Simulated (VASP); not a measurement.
# ZrSe3 with PBEsol: from relaxation to properties, part 5 of 7

Wanted: the relaxed cell of ZrSe3 and its properties. The start is a cell from a database of measured crystal structures.

VASP 6.6.1; PBEsol; plane waves and PAW (Zr_sv, Se).

Still holding for the runs below: The gap is under twice the smearing width, so the edge states are partly filled and the run can't tell a small gap from a semimetal.

So far, gap on the k-mesh (eV): step 2 (full relaxation (PBEsol)) 0.0472; step 3 (second relaxation) 0.0471; step 6 (density of states (PBEsol)) 0.0474.

### Step 7. Vibrations at Γ (PBEsol) (continued)

From OUTCAR (step 7):

```text
   k-points           NKPTS =     70   k-points in BZ     NKDIM =     70   number of bands    NBANDS=     38

   NELECT =      60.0000    total number of electrons

  Total       -0.4188961     -0.2649650      0.3517272      0.0000000      0.0000000      0.0053657
  in kB       -3.5811549     -2.2651933      3.0069257      0.0000000      0.0000000      0.0458715
  external PRESSURE =      -0.9464742 kB  Pullay stress =       0.0000000 kB

 POSITION                                       TOTAL-FORCE (eV/Angst)
 -----------------------------------------------------------------------------------
      0.73400      0.93188      6.14563         0.001055      0.000000     -0.019575
      3.42380      2.79564      3.20584        -0.001055      0.000000      0.019575
      3.42518      0.93188      5.20070         0.001067      0.000000     -0.006100
      0.73263      2.79564      4.15076        -0.001067      0.000000      0.006100
      2.21471      0.93188      1.63598        -0.044755      0.000000     -0.032811
      1.94310      2.79564      7.71548         0.044755      0.000000      0.032811
      4.59564      0.93188      1.58828         0.053700      0.000000     -0.030547
     -0.43783      2.79564      7.76318        -0.053700      0.000000      0.030547
 -----------------------------------------------------------------------------------
    total drift:                                0.000000     -0.000000      0.000000

 Eigenvectors and eigenvalues of the dynamical matrix
 ----------------------------------------------------

   1 f  =    8.395745 THz    52.752020 2PiTHz  280.051900 cm-1    34.721995 meV
             X         Y         Z           dx          dy          dz
      0.734005  0.931881  6.145627     0.017313   -0.000000    0.409543
      3.423804  2.795642  3.205835    -0.017313    0.000000   -0.409543
      3.425176  0.931881  5.200703    -0.003164    0.000000    0.090881
      0.732633  2.795642  4.150760     0.003164   -0.000000   -0.090881
      2.214709  0.931881  1.635979     0.386248   -0.000000    0.137835
      1.943100  2.795642  7.715483    -0.386248    0.000000   -0.137835
      4.595644  0.931881  1.588281    -0.369519   -0.000000    0.137749
     -0.437835  2.795642  7.763182     0.369519   -0.000000   -0.137749

   2 f  =    8.288651 THz    52.079131 2PiTHz  276.479639 cm-1    34.279091 meV
             X         Y         Z           dx          dy          dz
      0.734005  0.931881  6.145627    -0.011372   -0.000000   -0.491427
      3.423804  2.795642  3.205835    -0.011372   -0.000000   -0.491427
      3.425176  0.931881  5.200703     0.001503    0.000000    0.249757
      0.732633  2.795642  4.150760     0.001503   -0.000000    0.249757
      2.214709  0.931881  1.635979     0.285595    0.000000    0.135401
      1.943100  2.795642  7.715483     0.285595    0.000000    0.135401
      4.595644  0.931881  1.588281    -0.274994   -0.000000    0.143071
     -0.437835  2.795642  7.763182    -0.274994    0.000000    0.143071

   3 f  =    6.874454 THz    43.193469 2PiTHz  229.307108 cm-1    28.430445 meV
             X         Y         Z           dx          dy          dz
      0.734005  0.931881  6.145627    -0.572746   -0.000000    0.007726
      3.423804  2.795642  3.205835    -0.572746   -0.000000    0.007726
      3.425176  0.931881  5.200703     0.286315    0.000000   -0.012286
      0.732633  2.795642  4.150760     0.286315    0.000000   -0.012286
      2.214709  0.931881  1.635979     0.161843    0.000000    0.135789
      1.943100  2.795642  7.715483     0.161843    0.000000    0.135789
      4.595644  0.931881  1.588281     0.166663    0.000000   -0.131782
     -0.437835  2.795642  7.763182     0.166663    0.000000   -0.131782

   4 f  =    6.564311 THz    41.244782 2PiTHz  218.961842 cm-1    27.147796 meV
             X         Y         Z           dx          dy          dz
      0.734005  0.931881  6.145627    -0.530960    0.000000    0.024355
      3.423804  2.795642  3.205835     0.530960    0.000000   -0.024355
[...]
3.423804  2.795642  3.205835     0.000000   -0.600380   -0.000000
      3.425176  0.931881  5.200703     0.000000    0.182770    0.000000
      0.732633  2.795642  4.150760     0.000000    0.182770    0.000000
      2.214709  0.931881  1.635979    -0.000000    0.242804   -0.000000
      1.943100  2.795642  7.715483    -0.000000    0.242804   -0.000000
      4.595644  0.931881  1.588281     0.000000    0.217222    0.000000
     -0.437835  2.795642  7.763182     0.000000    0.217222   -0.000000

   7 f  =    5.713996 THz    35.902096 2PiTHz  190.598392 cm-1    23.631178 meV
             X         Y         Z           dx          dy          dz
      0.734005  0.931881  6.145627     0.000000    0.613081   -0.000000
      3.423804  2.795642  3.205835    -0.000000   -0.613081    0.000000
      3.425176  0.931881  5.200703     0.000000    0.018602   -0.000000
      0.732633  2.795642  4.150760    -0.000000   -0.018602    0.000000
      2.214709  0.931881  1.635979     0.000000    0.256563    0.000000
      1.943100  2.795642  7.715483    -0.000000   -0.256563    0.000000
      4.595644  0.931881  1.588281    -0.000000    0.240750    0.000000
     -0.437835  2.795642  7.763182     0.000000   -0.240750    0.000000

   8 f  =    5.615922 THz    35.285876 2PiTHz  187.326978 cm-1    23.225575 meV
             X         Y         Z           dx          dy          dz
      0.734005  0.931881  6.145627    -0.005761   -0.000000   -0.246517
      3.423804  2.795642  3.205835     0.005761    0.000000    0.246517
      3.425176  0.931881  5.200703     0.044343   -0.000000   -0.594486
      0.732633  2.795642  4.150760    -0.044343   -0.000000    0.594486
      2.214709  0.931881  1.635979     0.216975   -0.000000   -0.003113
      1.943100  2.795642  7.715483    -0.216975    0.000000    0.003113
      4.595644  0.931881  1.588281    -0.191483   -0.000000    0.007936
     -0.437835  2.795642  7.763182     0.191483    0.000000   -0.007936

   9 f  =    5.114787 THz    32.137153 2PiTHz  170.610923 cm-1    21.153049 meV
             X         Y         Z           dx          dy          dz
      0.734005  0.931881  6.145627    -0.190337    0.000000    0.010904
      3.423804  2.795642  3.205835     0.190337   -0.000000   -0.010904
      3.425176  0.931881  5.200703    -0.594337   -0.000000   -0.051151
      0.732633  2.795642  4.150760     0.594337   -0.000000    0.051151
      2.214709  0.931881  1.635979    -0.188311   -0.000000   -0.120729
      1.943100  2.795642  7.715483     0.188311    0.000000    0.120729
      4.595644  0.931881  1.588281    -0.192599    0.000000    0.143766
     -0.437835  2.795642  7.763182     0.192599    0.000000   -0.143766

  10 f  =    4.901044 THz    30.794166 2PiTHz  163.481223 cm-1    20.269079 meV
             X         Y         Z           dx          dy          dz
      0.734005  0.931881  6.145627     0.009222    0.000000    0.399050
      3.423804  2.795642  3.205835    -0.009222    0.000000   -0.399050
      3.425176  0.931881  5.200703     0.027085   -0.000000   -0.337215
      0.732633  2.795642  4.150760    -0.027085   -0.000000    0.337215
      2.214709  0.931881  1.635979    -0.246441   -0.000000    0.233973
      1.943100  2.795642  7.715483     0.246441    0.000000   -0.233973
      4.595644  0.931881  1.588281     0.264501    0.000000    0.201962
     -0.437835  2.795642  7.763182    -0.264501   -0.000000   -0.201962

  11 f  =    4.526006 THz    28.437736 2PiTHz  150.971319 cm-1    18.718050 meV
             X         Y         Z           dx          dy          dz
      0.734005  0.931881  6.145627    -0.012472    0.000000    0.286648
      3.423804  2.795642  3.205835    -0.012472   -0.000000    0.286648
      3.425176  0.931881  5.200703     0.067747    0.000000    0.287555
      0.732633  2.795642  4.150760     0.067747   -0.000000    0.287555
    [... 145 further lines ...]
      4.595644  0.931881  1.588281    -0.000000    0.348205   -0.000000
     -0.437835  2.795642  7.763182    -0.000000    0.348205   -0.000000

 ELASTIC MODULI CONTR FROM IONIC RELAXATION (kBar)
 Direction    XX          YY          ZZ          XY          YZ          ZX
 --------------------------------------------------------------------------------
 XX       -1334.3923   -413.4355   -367.8119     -0.0000      0.0000     23.1760
 YY        -413.4355   -449.7150   -571.6419      0.0000      0.0000     18.1920
 ZZ        -367.8119   -571.6419   -934.5007      0.0000      0.0000     10.1509
 XY          -0.0000      0.0000      0.0000   -122.0429     -1.0156      0.0000
 YZ           0.0000      0.0000      0.0000     -1.0156   -635.2040     -0.0000
 ZX          23.1760     18.1920     10.1509      0.0000     -0.0000   -450.0805
 --------------------------------------------------------------------------------

[... 7 parts as in an earlier step ...]

[... 3 further parts left out ...]
```

Energies printed during the response cycles are not total energies of the cell. Methfessel-Paxton smearing is not meant for a cell with a gap.

Numbers from this step:

```yaml
bands: 38
irreducible_k_points: 70
pressure_of_the_cell: -0.09465 GPa
largest_force_of_the_cell: 0.06178 eV/Å
fermi_energy: 4.884 eV
least_direct_gap_at_k: 0, 0, 0.5
gap_on_the_k_mesh: 0.07070 eV
least_direct_gap_on_the_k_mesh: 0.4828 eV
```

Transverse limit, no LO-TO splitting. Modes at Γ, with each element's share of the kinetic energy:

| mode | frequency (cm⁻¹) | symmetry | Zr % | Se % |
| --- | --- | --- | --- | --- |
| 1 | -0.4 | acoustic | 28 | 72 |
| 2 | -0.2 | acoustic | 28 | 72 |
| 3 | -0.1 | acoustic | 28 | 72 |
| 4 | 36.5 | Ag | 1 | 99 |
| 5 | 43.1 | Bu | 7 | 93 |
| 6 | 65.4 | Bg | 23 | 77 |
| 7 | 73.4 | Ag | 35 | 65 |
| 8 | 77.4 | Au | 0 | 100 |
| 9 | 80.4 | Bg | 0 | 100 |
| 10 | 98.5 | Ag | 22 | 78 |
| 11 | 121.9 | Bg | 2 | 98 |
| 12 | 123.5 | Au | 0 | 100 |
| 13 | 139.8 | Bu | 0 | 100 |
| 14 | 151.0 | Bu | 16 | 84 |
| 15 | 163.5 | Ag | 32 | 68 |
| 16 | 170.6 | Ag | 7 | 93 |
| 17 | 187.3 | Ag | 12 | 88 |
| 18 | 190.6 | Bg | 75 | 25 |
| 19 | 193.2 | Au | 72 | 28 |
| 20 | 199.7 | Bu | 7 | 93 |
| 21 | 219.0 | Ag | 57 | 43 |
| 22 | 229.3 | Bu | 66 | 34 |
| 23 | 276.5 | Bu | 48 | 52 |
| 24 | 280.1 | Ag | 34 | 66 |

Displacements in mode 4 (36.5 cm⁻¹), the largest set to 1:
```
Zr1 -0.17  0.00 -0.01
Zr2  0.17  0.00  0.01
Se3 -0.15  0.00  0.03
Se4  0.15  0.00 -0.03
Se5  0.94  0.00 -0.88
Se6 -0.94  0.00  0.88
Se7  1.00  0.00  0.97
Se8 -1.00  0.00 -0.97
```

Displacements in mode 24 (280.1 cm⁻¹), the largest set to 1:
```
Zr1  0.04  0.00  0.99
Zr2 -0.04  0.00 -0.99
Se3 -0.01  0.00  0.24
Se4  0.01  0.00 -0.24
Se5  1.00  0.00  0.36
Se6 -1.00  0.00 -0.36
Se7 -0.96  0.00  0.36
Se8  0.96  0.00 -0.36
```

The three acoustic modes lie within 0.4 cm⁻¹ of zero, and all others are real. By the characters of their eigenvectors the optical modes sort into (cm⁻¹) Raman active: Ag 36, Bg 65, Ag 73, Bg 80, Ag 99, Bg 122, Ag 163, Ag 171, Ag 187, Bg 191 and more; infrared active: Bu 43, Au 77, Au 123, Bu 140, Bu 151, Au 193, Bu 200, Bu 229, Bu 276. With a centre of inversion no mode is active in both.

### Step 8. Volume scan with PBEsol, volume scale 0.94

An equation of state needs energies on both sides of the minimum, all on one mesh and cutoff.

Input file INCAR:

```
SYSTEM = ZrSe3
PREC = Accurate
ENCUT = 400
EDIFF = 1E-06
NELM = 100
ISMEAR = 0
SIGMA = 0.05
LREAL = .FALSE.
ALGO = Normal
GGA = PS
NBANDS = 38
LASPH = .TRUE.
LORBIT = 11
LWAVE = .FALSE.
LCHARG = .FALSE.
KPAR = 4
ISIF = 2
```

Input file POSCAR:

```
ZrSe3
1.0
    5.2672948436      0.0000000000      0.0013923441
    0.0000000000      3.6514296879      0.0000000000
   -1.1943628582      0.0000000000      9.1591705985
Zr Se
2 6
Direct
    0.2855363512      0.2500000000      0.6572400187
    0.7144636488      0.7500000000      0.3427599813
    0.7630953288      0.2500000000      0.5561064748
    0.2369046712      0.7500000000      0.4438935252
    0.4515399475      0.2500000000      0.1749016445
    0.5484600525      0.7500000000      0.8250983555
    0.8931627708      0.2500000000      0.1697331022
    0.1068372292      0.7500000000      0.8302668978
```

Input file KPOINTS:

```
Automatic mesh
0
Gamma
4 5 2
0 0 0
```

Potentials, in the order of the species: Zr_sv and Se (PBE family, release 64).

The run is started by

```console
$ mpirun -np 4 vasp_std
```

Log:

```text
[... set-up lines as in an earlier step ...]
 entering main loop
       N       E                     dE             d eps       ncg     rms          rms(c)
DAV:   1     0.407552769700E+03    0.40755E+03   -0.24947E+04  1384   0.118E+03
DAV:   2    -0.156737922879E+02   -0.42323E+03   -0.41200E+03  1678   0.307E+02
DAV:   3    -0.495545883331E+02   -0.33881E+02   -0.33236E+02  1942   0.759E+01
DAV:   4    -0.519899242507E+02   -0.24353E+01   -0.24304E+01  2138   0.168E+01
DAV:   5    -0.520763392531E+02   -0.86415E-01   -0.86408E-01  1872   0.245E+00    0.242E+01
DAV:   6    -0.499238000843E+02    0.21525E+01   -0.62648E+00  1608   0.110E+01    0.106E+01
DAV:   7    -0.497304530964E+02    0.19335E+00   -0.11997E+00  2004   0.449E+00    0.339E+00
DAV:   8    -0.497292638097E+02    0.11893E-02   -0.15315E-01  1700   0.169E+00    0.996E-01
DAV:   9    -0.497270638248E+02    0.22000E-02   -0.22463E-02  1668   0.668E-01    0.310E-01
DAV:  10    -0.497267236409E+02    0.34018E-03   -0.34110E-03  1886   0.299E-01    0.136E-01
DAV:  11    -0.497267393316E+02   -0.15691E-04   -0.59821E-04  1620   0.121E-01    0.357E-02
DAV:  12    -0.497267480457E+02   -0.87141E-05   -0.12441E-04  1800   0.447E-02    0.241E-02
DAV:  13    -0.497267492626E+02   -0.12169E-05   -0.11404E-05  1872   0.164E-02    0.931E-03
DAV:  14    -0.497267517202E+02   -0.24576E-05   -0.36472E-06  1412   0.108E-02    0.320E-03
DAV:  15    -0.497267516677E+02    0.52451E-07   -0.51073E-07   990   0.308E-03
   1 F= -.49726752E+02 E0= -.49725774E+02  d E =-.195629E-02
```

Elapsed: 25 s, on 4 MPI ranks of AMD EPYC 7R32 (Zen 2), shared host; peak memory 0.91 GiB; 96 s of CPU time.

OUTCAR, selected parts (step 8):

```text
   ENCUT  =  400.0 eV  29.40 Ry    5.42 a.u.   8.59  5.95 15.06*2*pi/ulx,y,z

   NELECT =      60.0000    total number of electrons

 E-fermi :   5.5783

 k-point     1 :       0.0000    0.0000    0.0000
  band No.  band energies     occupation
    ...
     26       4.6378      2.00000
     27       4.7198      2.00000
     28       4.7744      2.00000
     29       5.2878      2.00000
     30       5.5724      1.13238
     31       6.0881      0.00000
     32       6.4518      0.00000
     33       8.3197      0.00000
     34       8.5538      0.00000
     35       8.7313      0.00000
    ...

  Total        7.8958541      6.5700064      5.8996473      0.0000000      0.0000000     -0.0079607
  in kB       71.8105098     59.7523076     53.6555855      0.0000000      0.0000000     -0.0723998
  external PRESSURE =      61.7394676 kB  Pullay stress =       0.0000000 kB

 POSITION                                       TOTAL-FORCE (eV/Angst)
 -----------------------------------------------------------------------------------
      0.71902      0.91286      6.02017        -0.014760      0.000000     -0.055197
      3.35391      2.73857      3.14039         0.014760      0.000000      0.055197
      3.35526      0.91286      5.09454        -0.000595     -0.000000      0.344312
      0.71768      2.73857      4.06603         0.000595      0.000000     -0.344312
      2.16950      0.91286      1.60258        -0.735412      0.000000     -0.426237
      1.90343      2.73857      7.55798         0.735412      0.000000      0.426237
      4.50183      0.91286      1.55586         0.724902      0.000000     -0.451782
     -0.42890      2.73857      7.60470        -0.724902      0.000000      0.451782
 -----------------------------------------------------------------------------------
    total drift:                                0.000000     -0.000000      0.000000

  FREE ENERGIE OF THE ION-ELECTRON SYSTEM (eV)
  ---------------------------------------------------
  free  energy   TOTEN  =       -49.7267516677 eV

  energy  without entropy=      -49.7247953754  energy(sigma->0) =      -49.72577352

[... 4 parts as in an earlier step ...]

[... 12 further parts left out ...]
```

The scan keeps the cell's shape and the fractional positions fixed.

Numbers from this step:

```
SCF cycles                     : 15
irreducible k-points           : 18
free energy (TOTEN)            : -49.73 eV
energy at zero smearing        : -49.73 eV
Fermi energy                   : 5.578 eV
pressure                       : 6.174 GPa
conduction bottom at k         : 0.5, 0.2, 0
gap on the k-mesh              : 0.03950 eV
least direct gap on the k-mesh : 0.3553 eV
```

Force by atom:

| atom | x (eV/Å) | y (eV/Å) | z (eV/Å) | size |
| --- | --- | --- | --- | --- |
| Zr1 | -0.015 | 0.000 | -0.055 | 0.057 |
| Zr2 | 0.015 | 0.000 | 0.055 | 0.057 |
| Se3 | -0.001 | 0.000 | 0.344 | 0.344 |
| Se4 | 0.001 | 0.000 | -0.344 | 0.344 |
| Se5 | -0.735 | 0.000 | -0.426 | 0.850 |
| Se6 | 0.735 | 0.000 | 0.426 | 0.850 |
| Se7 | 0.725 | 0.000 | -0.452 | 0.854 |
| Se8 | -0.725 | 0.000 | 0.452 | 0.854 |

The pressure here is 6.17 GPa.

(Continued in part 6 of 7.)

[Lines on the potential files, build, host, timing and source positions are cut from VASP's logs without a mark.]

[Logs are printed without paths, hosts, clocks, repeated set-up lines and the standing remarks that a program may print on its own settings, such as how far it seeks lower states.]

[Hosts, paths, dates, database ids (printed as entryN), source tags and the programs' standing remarks are cut or masked in the printed files.]

[A measured line is paired with the nearest computed mode of its activity, which favours agreement.]

[In band tables of VASP the shares of atoms and orbitals are scaled to a sum of 1 inside the atoms' spheres.]
